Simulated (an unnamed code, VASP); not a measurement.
# Lu4P4NO15: VASP beside the unnamed code, part 2 of 2

Wanted: the spread between two codes on one cell, functional and k mesh. The cell is taken from a series of runs on this material, whose earlier steps may have relaxed, scaled, displaced or heated it; both programs get it as it stands.

VASP 6.6.1 and the unnamed code.

So far: The starting structure; the unnamed code: single point, PBE0.

### Step 3. VASP: single point, PBE0

Level of this step: PBE0, spin-polarised from a ferromagnetic start, 4f electrons in the core; plane waves and PAW (Lu_3, P, O, N) (VASP).

The same cell, functional, mesh and smearing now go to VASP, with its own data sets.

Lines of VASP's logs that name or quote its potential files are left out.

The run reads the wave functions of an earlier VASP run, which isn't shown here.

Contents of INCAR:

```
SYSTEM = Lu4P4NO15
PREC = Accurate
ENCUT = 520
EDIFF = 1E-06
NELM = 100
ISMEAR = -1
SIGMA = 0.01
LREAL = Auto
ALGO = Normal
LHFCALC = .TRUE.
AEXX = 0.25
GGA = PE
LASPH = .TRUE.
NBANDS = 112
ISPIN = 2
MAGMOM = -0 0 0 0 0 -0 0 -0 0.01 0.03 0.05 0 0 0.03 0 0.01 0.02 0 -0 0 0 0.01 0 0.48
PRECFOCK = Fast
LORBIT = 11
LWAVE = .FALSE.
LCHARG = .FALSE.
ISIF = 2
NUPDOWN = 1
```

Contents of POSCAR:

```
Lu4P4NO15
1.0
    0.0000000000      4.5520000000      0.0000000000
    2.2760000000     -2.2760000000     -5.1965000000
   -6.8280000000      2.2760000000     -5.1965000000
Lu P O N
4 4 15 1
Direct
    0.2512924982      0.7487583831      0.2518897021
    0.7481207303      0.2497861131      0.7482949945
    0.6293008903      0.3790618523      0.1234913378
    0.1260424265      0.8755363330      0.6232986208
    0.5004314376      0.4991470497      0.5001314845
    0.0131495098      0.0027208596      0.9983733601
    0.8744922031      0.1246570575      0.3741732060
    0.3707433207      0.6261105074      0.8757322424
    0.6522772633      0.0745190146      0.2688395329
    0.1469118317      0.5744700539      0.7704229625
    0.7058531275      0.7642704308      0.0830354948
    0.2019480884      0.2576781428      0.5845415926
    0.0118043269      0.9376482927      0.4029362342
    0.4968439530      0.4320721468      0.9051934255
    0.7201671512      0.5064582433      0.3368758536
    0.2263106120      0.0011789053      0.8354993931
    0.2332443275      0.0470879026      0.1060584548
    0.7179921592      0.5511016849      0.6074789691
    0.1730791212      0.3654964018      0.2896829072
    0.6749333758      0.8627687391      0.7888917923
    0.3592772142      0.6843118632      0.4729633389
    0.1582505746      0.6256464369      0.0387584419
    0.6557192441      0.1191519086      0.5371293478
    0.8629350229      0.1929672071      0.9698530305
```

Contents of KPOINTS:

```
Automatic mesh
0
Gamma
2 2 1
0 0 0
```

Potentials, in the order of the species: Lu_3, P, O and N (PBE family, release 64).

Started as:

```
$ export OMP_NUM_THREADS=3
$ mpirun -np 1 vasp_std
```

Numbers of over 12 decimals in the logs are rounded to 6 here.

The program printed:

```text
[banner, memory and clock lines left out]
running    1 mpi-ranks, on    1 nodes
 distrk:  each k-point on    1 cores,    1 groups
 distr:  one band on    1 cores,    1 groups
 Offloading initialized ...    1 GPUs detected
 POSCAR found type information on POSCAR LuP O N
 POSCAR found :  4 types and      24 ions
 LDA part: xc-table for (Slater+PW92), standard interpolation
|                                                                             |
|           W    W    AA    RRRRR   N    N  II  N    N   GGGG   !!!           |
|           W    W   A  A   R    R  NN   N  II  NN   N  G    G  !!!           |
|           W    W  A    A  R    R  N N  N  II  N N  N  G       !!!           |
|           W WW W  AAAAAA  RRRRR   N  N N  II  N  N N  G  GGG   !            |
|           WW  WW  A    A  R   R   N   NN  II  N   NN  G    G                |
|           W    W  A    A  R    R  N    N  II  N    N   GGGG   !!!           |
|                                                                             |
|     Your reciprocal lattice and k-lattice belong to different lattice       |
|     classes:                                                                |
|                                                                             |
|        The reciprocal lattice is base-centered monoclinic,                  |
|        whereas your k-lattice is triclinic.                                 |
|                                                                             |
|     Results are often still useful ...                                      |
|                                                                             |

 found WAVECAR, reading the header
 POSCAR, INCAR and KPOINTS ok, starting setup
 FFT: planning ... GRIDC
 FFT: planning ... GRID_SOFT
 FFT: planning ... GRID
 reading WAVECAR
 the WAVECAR file was read successfully
 initial charge from wavefunction
 entering main loop
       N       E                     dE             d eps       ncg     rms          rms(c)
DAV:   1    -0.241677661600E+03   -0.24168E+03   -0.28962E+00  3304   0.157E+01    0.343E+00
DAV:   2    -0.241746051751E+03   -0.68390E-01   -0.32144E-01  3096   0.304E+00    0.367E+00
DAV:   3    -0.241733976043E+03    0.12076E-01   -0.50174E-02  3288   0.138E+00    0.270E+00
DAV:   4    -0.241731738555E+03    0.22375E-02   -0.11308E-02  3312   0.604E-01    0.165E+00
DAV:   5    -0.241730539054E+03    0.11995E-02   -0.13586E-03  3384   0.289E-01    0.958E-01
DAV:   6    -0.241730129045E+03    0.41001E-03   -0.52827E-04  3288   0.134E-01    0.559E-01
DAV:   7    -0.241730010264E+03    0.11878E-03   -0.12354E-04  3352   0.729E-02    0.330E-01
DAV:   8    -0.241729969507E+03    0.40757E-04   -0.29134E-05  2312   0.419E-02    0.194E-01
DAV:   9    -0.241729958419E+03    0.11087E-04   -0.38677E-05  2768   0.295E-02    0.116E-01
DAV:  10    -0.241729955462E+03    0.29578E-05   -0.60968E-06  1776   0.185E-02    0.684E-02
DAV:  11    -0.241729954736E+03    0.72512E-06   -0.62892E-06  2032   0.151E-02
   1 F= -.24172995E+03 E0= -.24172995E+03  d E =-.969184E-12  mag=     1.0000
```

From OUTCAR (step 3):

```text
ion  position               nearest neighbor table
   1  0.251  0.749  0.252-  17 2.15  21 2.17  15 2.18  11 2.18   9 2.20  22 2.20  19 2.21  13 2.21
                             5 3.20   5 3.22   6 3.22   6 3.27   4 3.43   3 3.44   3 3.45   3 3.48
   2  0.748  0.250  0.748-  16 2.16  18 2.17  12 2.18  24 2.18  23 2.20  10 2.21  14 2.23  20 2.23
                             6 3.17   5 3.20   5 3.22   6 3.26   4 3.44   4 3.46   4 3.46   3 3.47
   3  0.629  0.379  0.123-  22 2.18  19 2.18   9 2.19  24 2.19  14 2.20  15 2.21  17 2.21  11 2.22
                             8 3.18   7 3.22   8 3.22   7 3.24   1 3.44   1 3.45   2 3.47   1 3.48
   4  0.126  0.876  0.623-  20 2.17  23 2.18  13 2.18  10 2.18  21 2.20  12 2.20  18 2.20  16 2.20
                             7 3.21   7 3.22   8 3.22   8 3.24   1 3.43   2 3.44   2 3.46   2 3.46
   5  0.500  0.499  0.500-  18 1.52  21 1.52  15 1.52  12 1.52   2 3.20   1 3.20   1 3.22   2 3.22

  LATTYP: Found a base centered monoclinic cell.
 ALAT       =    11.3461514621
 B/A-ratio  =     0.4011933046
 C/A-ratio  =     0.8023866093
 COS(beta)  =    -0.4011933046

 Subroutine GETGRP returns: Found  1 space group operations
 (whereof  1 operations were pure point group operations)

The static configuration has the point symmetry C_1 .

 Found      4 irreducible k-points:

   k-points           NKPTS =      4   k-points in BZ     NKDIM =      4   number of bands    NBANDS=    112

   dimension x,y,z NGX =    36 NGY =   48 NGZ =   70
   dimension x,y,z NGXF=    72 NGYF=   96 NGZF=  140

   ENCUT  =  520.0 eV  38.22 Ry    6.18 a.u.   8.46 11.37 16.51*2*pi/ulx,y,z

   NELECT =     151.0000    total number of electrons

 k-points in reciprocal lattice and weights: Automatic mesh
   0.00000000  0.00000000  0.00000000       0.250
   0.50000000  0.00000000  0.00000000       0.250
   0.00000000  0.50000000  0.00000000       0.250
   0.50000000  0.50000000  0.00000000       0.250

  exchange ACFDT corr.  =         0.00000000  see jH, gK, PRB 81, 115126

 average (electrostatic) potential at core
       1 -22.2771       2 -22.1069       3 -22.1627       4 -22.3089       5 -80.3282
       6 -80.0821       7 -80.2882       8 -80.3581       9 -62.3839      10 -62.5434
      11 -62.5001      12 -62.4221      13 -62.3827      14 -62.4977      15 -62.4158
      16 -62.4206      17 -62.4322      18 -62.3992      19 -62.4001      20 -62.3693
      21 -62.4270      22 -62.4260      23 -62.3711      24 -55.9387

 E-fermi :   4.0681

 spin component 1
 k-point     1 :       0.0000    0.0000    0.0000
  band No.  band energies     occupation
    ...
     72       2.7426      1.00000
     73       2.8813      1.00000
     74       3.1182      1.00000
     75       3.4016      1.00000
     76       3.4788      1.00000
     77      12.7479      0.00000
     78      12.8820      0.00000
     79      13.0149      0.00000
     80      13.6431      0.00000
     81      13.8152      0.00000
    ...

 k-point     2 :       0.5000    0.0000    0.0000
  band No.  band energies     occupation
    ...
     72       2.6612      1.00000
     73       2.7706      1.00000
     74       3.0164      1.00000
     75       3.1598      1.00000
     76       3.4721      1.00000
     77      12.6260      0.00000
     78      12.6619      0.00000
     79      13.1378      0.00000
     80      13.1670      0.00000
     81      14.1100      0.00000
    ...

 k-point     3 :       0.0000    0.5000    0.0000
  band No.  band energies     occupation
    ...
     72       2.7818      1.00000
     73       2.9236      1.00000
     74       3.0368      1.00000
     75       3.3322      1.00000
     76       3.5067      1.00000
     77      12.8565      0.00000
     78      12.9391      0.00000
     79      13.4759      0.00000
     80      13.5562      0.00000
     81      14.0370      0.00000
    ...

 k-point     4 :       0.5000    0.5000    0.0000
  band No.  band energies     occupation
    ...
     73       2.7885      1.00000
     74       2.8581      1.00000
     75       3.1583      1.00000
     76       3.4838      1.00000
     77      12.8174      0.00000
     78      12.8398      0.00000
     79      12.9905      0.00000
     80      13.1265      0.00000
     81      13.8282      0.00000
     82      14.1932      0.00000
    ...

 spin component 2
 k-point     1 :       0.0000    0.0000    0.0000
  band No.  band energies     occupation
    ...
     71       2.7094      1.00000
     72       2.9296      1.00000
     73       2.9692      1.00000
     74       3.1841      1.00000
     75       3.7640      1.00000
     76       7.6770      0.00000
     77      12.7649      0.00000
     78      12.9021      0.00000
     79      13.0257      0.00000
     80      13.6583      0.00000
    ...

 k-point     2 :       0.5000    0.0000    0.0000
  band No.  band energies     occupation
    ...
     71       2.6946      1.00000
     72       2.8004      1.00000
     73       2.8507      1.00000
     74       3.0812      1.00000
     75       3.7846      1.00000
     76       7.6372      0.00000
     77      12.6612      0.00000
     78      12.6963      0.00000
     79      13.1506      0.00000
     80      13.1999      0.00000
    ...

  Total       43.5933816     44.6386874     41.5039134     -1.4029314      1.6415419      0.4144006
  in kB      324.3289437    332.1058790    308.7835793    -10.4376225     12.2128531      3.0830853
  external PRESSURE =     321.7394673 kB  Pullay stress =       0.0000000 kB

  energy-cutoff  :      520.00
  volume of cell :      215.35
      direct lattice vectors                 reciprocal lattice vectors
     0.000000000  4.552000000  0.000000000     0.109841828  0.219683656 -0.048109304
     2.276000000 -2.276000000 -5.196500000     0.109841828  0.000000000 -0.144327913
    -6.828000000  2.276000000 -5.196500000    -0.109841828  0.000000000 -0.048109304

 POSITION                                       TOTAL-FORCE (eV/Angst)
 -----------------------------------------------------------------------------------
     -0.01573      0.01301     -5.19987        -0.006993     -0.015613     -0.017832
     -4.54085      4.54005     -5.18653         0.317280     -0.218070      0.162023
      0.01955      2.28290     -2.61152        -0.146976     -0.186482     -0.293111
     -2.26316     -0.00035     -7.78870        -0.010720     -0.015383      0.002321
     -2.27884      2.28020     -5.19275         0.000973      0.008065     -0.035144
     -6.81070      2.32596     -5.20219        -0.369065      0.572636      0.506212
     -2.27114      4.54859     -2.59217        -0.038712     -0.030356      0.014306
     -4.55447      2.25576     -7.80433         0.118386      0.070672     -0.023526
     -1.66603      3.41144     -1.78426        -0.191263      0.398382     -0.336208
     -3.95295      1.11473     -6.98874        -0.278981      0.415092     -0.341921
      1.17251      1.66255     -4.40303         0.448007      0.174488     -0.438495
     -3.40477      1.66321     -4.37659         0.361910      0.208604     -0.349749
     -0.61716     -1.16327     -6.96635         0.208443     -0.346672     -0.361320
     -5.19726      3.33846     -6.94910         0.200417     -0.415552     -0.375598
     -1.14749      2.89223     -4.38239        -0.371710     -0.203038     -0.339383
     -5.70211      2.92908     -4.34780        -0.377536     -0.238873     -0.464848
     -0.61700      1.19595     -0.79583         0.261897     -0.374552      0.353577
     -2.89356      3.39662     -6.02056         0.198615     -0.354093      0.379192
     -1.14609      0.61530     -3.40464        -0.343789     -0.197556      0.337044
     -3.42289      2.90415     -8.58285        -0.372336     -0.206000      0.314791
     -1.67190      1.15440     -6.01378        -0.181772      0.337243      0.361098
      1.15933     -0.61540     -3.45258         0.345079      0.184975      0.427616
     -3.39633      3.93615     -3.41037         0.363662      0.201557      0.342413
     -6.18296      5.69627     -6.04260        -0.134816      0.230526      0.176542
 -----------------------------------------------------------------------------------
    total drift:                               -0.000960      0.000948      0.001738

  FREE ENERGIE OF THE ION-ELECTRON SYSTEM (eV)
  ---------------------------------------------------
  free  energy   TOTEN  =      -241.7299547364 eV

  energy  without entropy=     -241.7299547364  energy(sigma->0) =     -241.72995474

 total charge
# of ion       s       p       d       tot
------------------------------------------
    1        0.407   7.031   1.298   8.736
    2        0.416   7.045   1.324   8.785
    3        0.410   7.031   1.311   8.752
    4        0.405   7.022   1.289   8.716
    5        0.918   1.564   0.000   2.482
    6        0.929   1.572   0.000   2.500
    7        0.918   1.565   0.000   2.483
    8        0.918   1.561   0.000   2.479
    9        1.576   3.726   0.000   5.302
   10        1.576   3.718   0.000   5.294
   11        1.576   3.711   0.000   5.287
   12        1.575   3.729   0.000   5.304
   13        1.575   3.733   0.000   5.308
   14        1.577   3.715   0.000   5.292
   15        1.575   3.730   0.000   5.305
   16        1.577   3.729   0.000   5.306
   17        1.576   3.720   0.000   5.296
   18        1.576   3.732   0.000   5.308
   19        1.576   3.729   0.000   5.305
   20        1.576   3.725   0.000   5.301
   21        1.575   3.735   0.000   5.310
   22        1.576   3.732   0.000   5.309
   23        1.576   3.734   0.000   5.309
   24        1.295   2.569   0.000   3.863
--------------------------------------------------
tot         30.255  92.859   5.221 128.335

 magnetization (x)
# of ion       s       p       d       tot
------------------------------------------
    1       -0.000  -0.001  -0.002  -0.003
    2       -0.002  -0.004  -0.004  -0.010
    3       -0.001  -0.001  -0.003  -0.005
    4        0.000   0.002   0.002   0.004
    5        0.000  -0.000   0.000  -0.000
    6       -0.004  -0.007   0.000  -0.011
    7        0.000   0.000   0.000   0.000
    8       -0.000  -0.001   0.000  -0.001
    9        0.001   0.010   0.000   0.011
   10        0.002   0.035   0.000   0.037
   11        0.002   0.049   0.000   0.051
   12        0.000   0.000   0.000   0.000
   13       -0.000   0.000   0.000   0.000
   14        0.001   0.035   0.000   0.036
   15        0.000   0.001   0.000   0.001
   16        0.000   0.013   0.000   0.013
   17        0.002   0.026   0.000   0.028
   18       -0.000   0.001   0.000   0.001
   19       -0.000  -0.000   0.000  -0.000
   20        0.000   0.004   0.000   0.004
   21        0.000   0.000   0.000   0.000
   22        0.000   0.006   0.000   0.006
   23       -0.000   0.001   0.000   0.001
   24        0.019   0.539   0.000   0.558
--------------------------------------------------
tot          0.021   0.708  -0.007   0.722

[... 2 further parts left out ...]
```

The data set Lu_3 holds the 4f electrons frozen in the core, so no f bands or f moments appear.

### Step 4. Side by side

Known differences besides the potentials themselves: exact exchange at q = 0 is treated differently, which shows on coarse meshes; VASP keeps PBE cores, the unnamed code makes them for the functional; the data sets hold 215 valence electrons in the unnamed code (on its default PAW (the set named soft_2) files) and 151 in VASP; the cutoff is 420 eV in the unnamed code and 520 eV in VASP (PREC = Accurate, projectors in real space); VASP takes a coarser grid for exact exchange (PRECFOCK = Fast); site moments are counted in spheres of each program's own size. Total energies have different zeros and are not compared.

The two programs side by side:

| quantity | unnamed code | VASP | difference |
| --- | --- | --- | --- |
| total moment, fixed by the input (μB) | 1.00 | 1.00 | 0.00 |
| moment on N24 (μB) | 0.48 | 0.56 | -0.08 |
| moment on O11 (μB) | 0.04 | 0.05 | -0.01 |

Forces on 8 of the 24 atoms, those with the largest forces and the largest differences (eV/Å; atoms numbered as in POSCAR):

```csv
atom,"unnamed code x, y, z","VASP x, y, z"
P6,"-0.387, 0.596, 0.496","-0.369, 0.573, 0.506"
O10,"-0.354, 0.569, -0.370","-0.279, 0.415, -0.342"
O11,"0.615, 0.247, -0.459","0.448, 0.174, -0.438"
O14,"0.260, -0.573, -0.376","0.200, -0.416, -0.376"
O16,"-0.556, -0.321, -0.481","-0.378, -0.239, -0.465"
O17,"0.362, -0.559, 0.378","0.262, -0.375, 0.354"
O21,"-0.265, 0.510, 0.385","-0.182, 0.337, 0.361"
O22,"0.510, 0.254, 0.445","0.345, 0.185, 0.428"
```

The forces differ by 85 meV/Å r.m.s., which is 29.5 % of the r.m.s. force of 0.289 eV/Å (both taken over all components).

### Step 5. Summary of results

| Item | Value |
| --- | --- |
| r.m.s. force difference (single point, PBE0) | 29 % of the r.m.s. force |

The r.m.s. force difference is 29 % of the r.m.s. force (single point, PBE0), beyond the 3 % picked in this series as the mark of a large difference. The data sets hold unlike numbers of valence electrons (215 in the unnamed code and 151 in VASP), so part of the differences may come from the potentials. What causes the difference of the single point, PBE0 pair stays open here. Such differences can come from data sets, numerical settings and the points named under the comparisons, not from the functional's error against experiment.

[Lines on the potential files, build, host, timing and source positions are cut from VASP's logs without a mark.]

[Logs are printed without paths, hosts, clocks, repeated set-up lines and the standing remarks that a program may print on its own settings, such as how far it seeks lower states.]

[Hosts, paths, dates, database ids (printed as entryN), source tags and the programs' standing remarks are cut or masked in the printed files.]

[VASP runs that did not converge can be left out without a line of their own.]
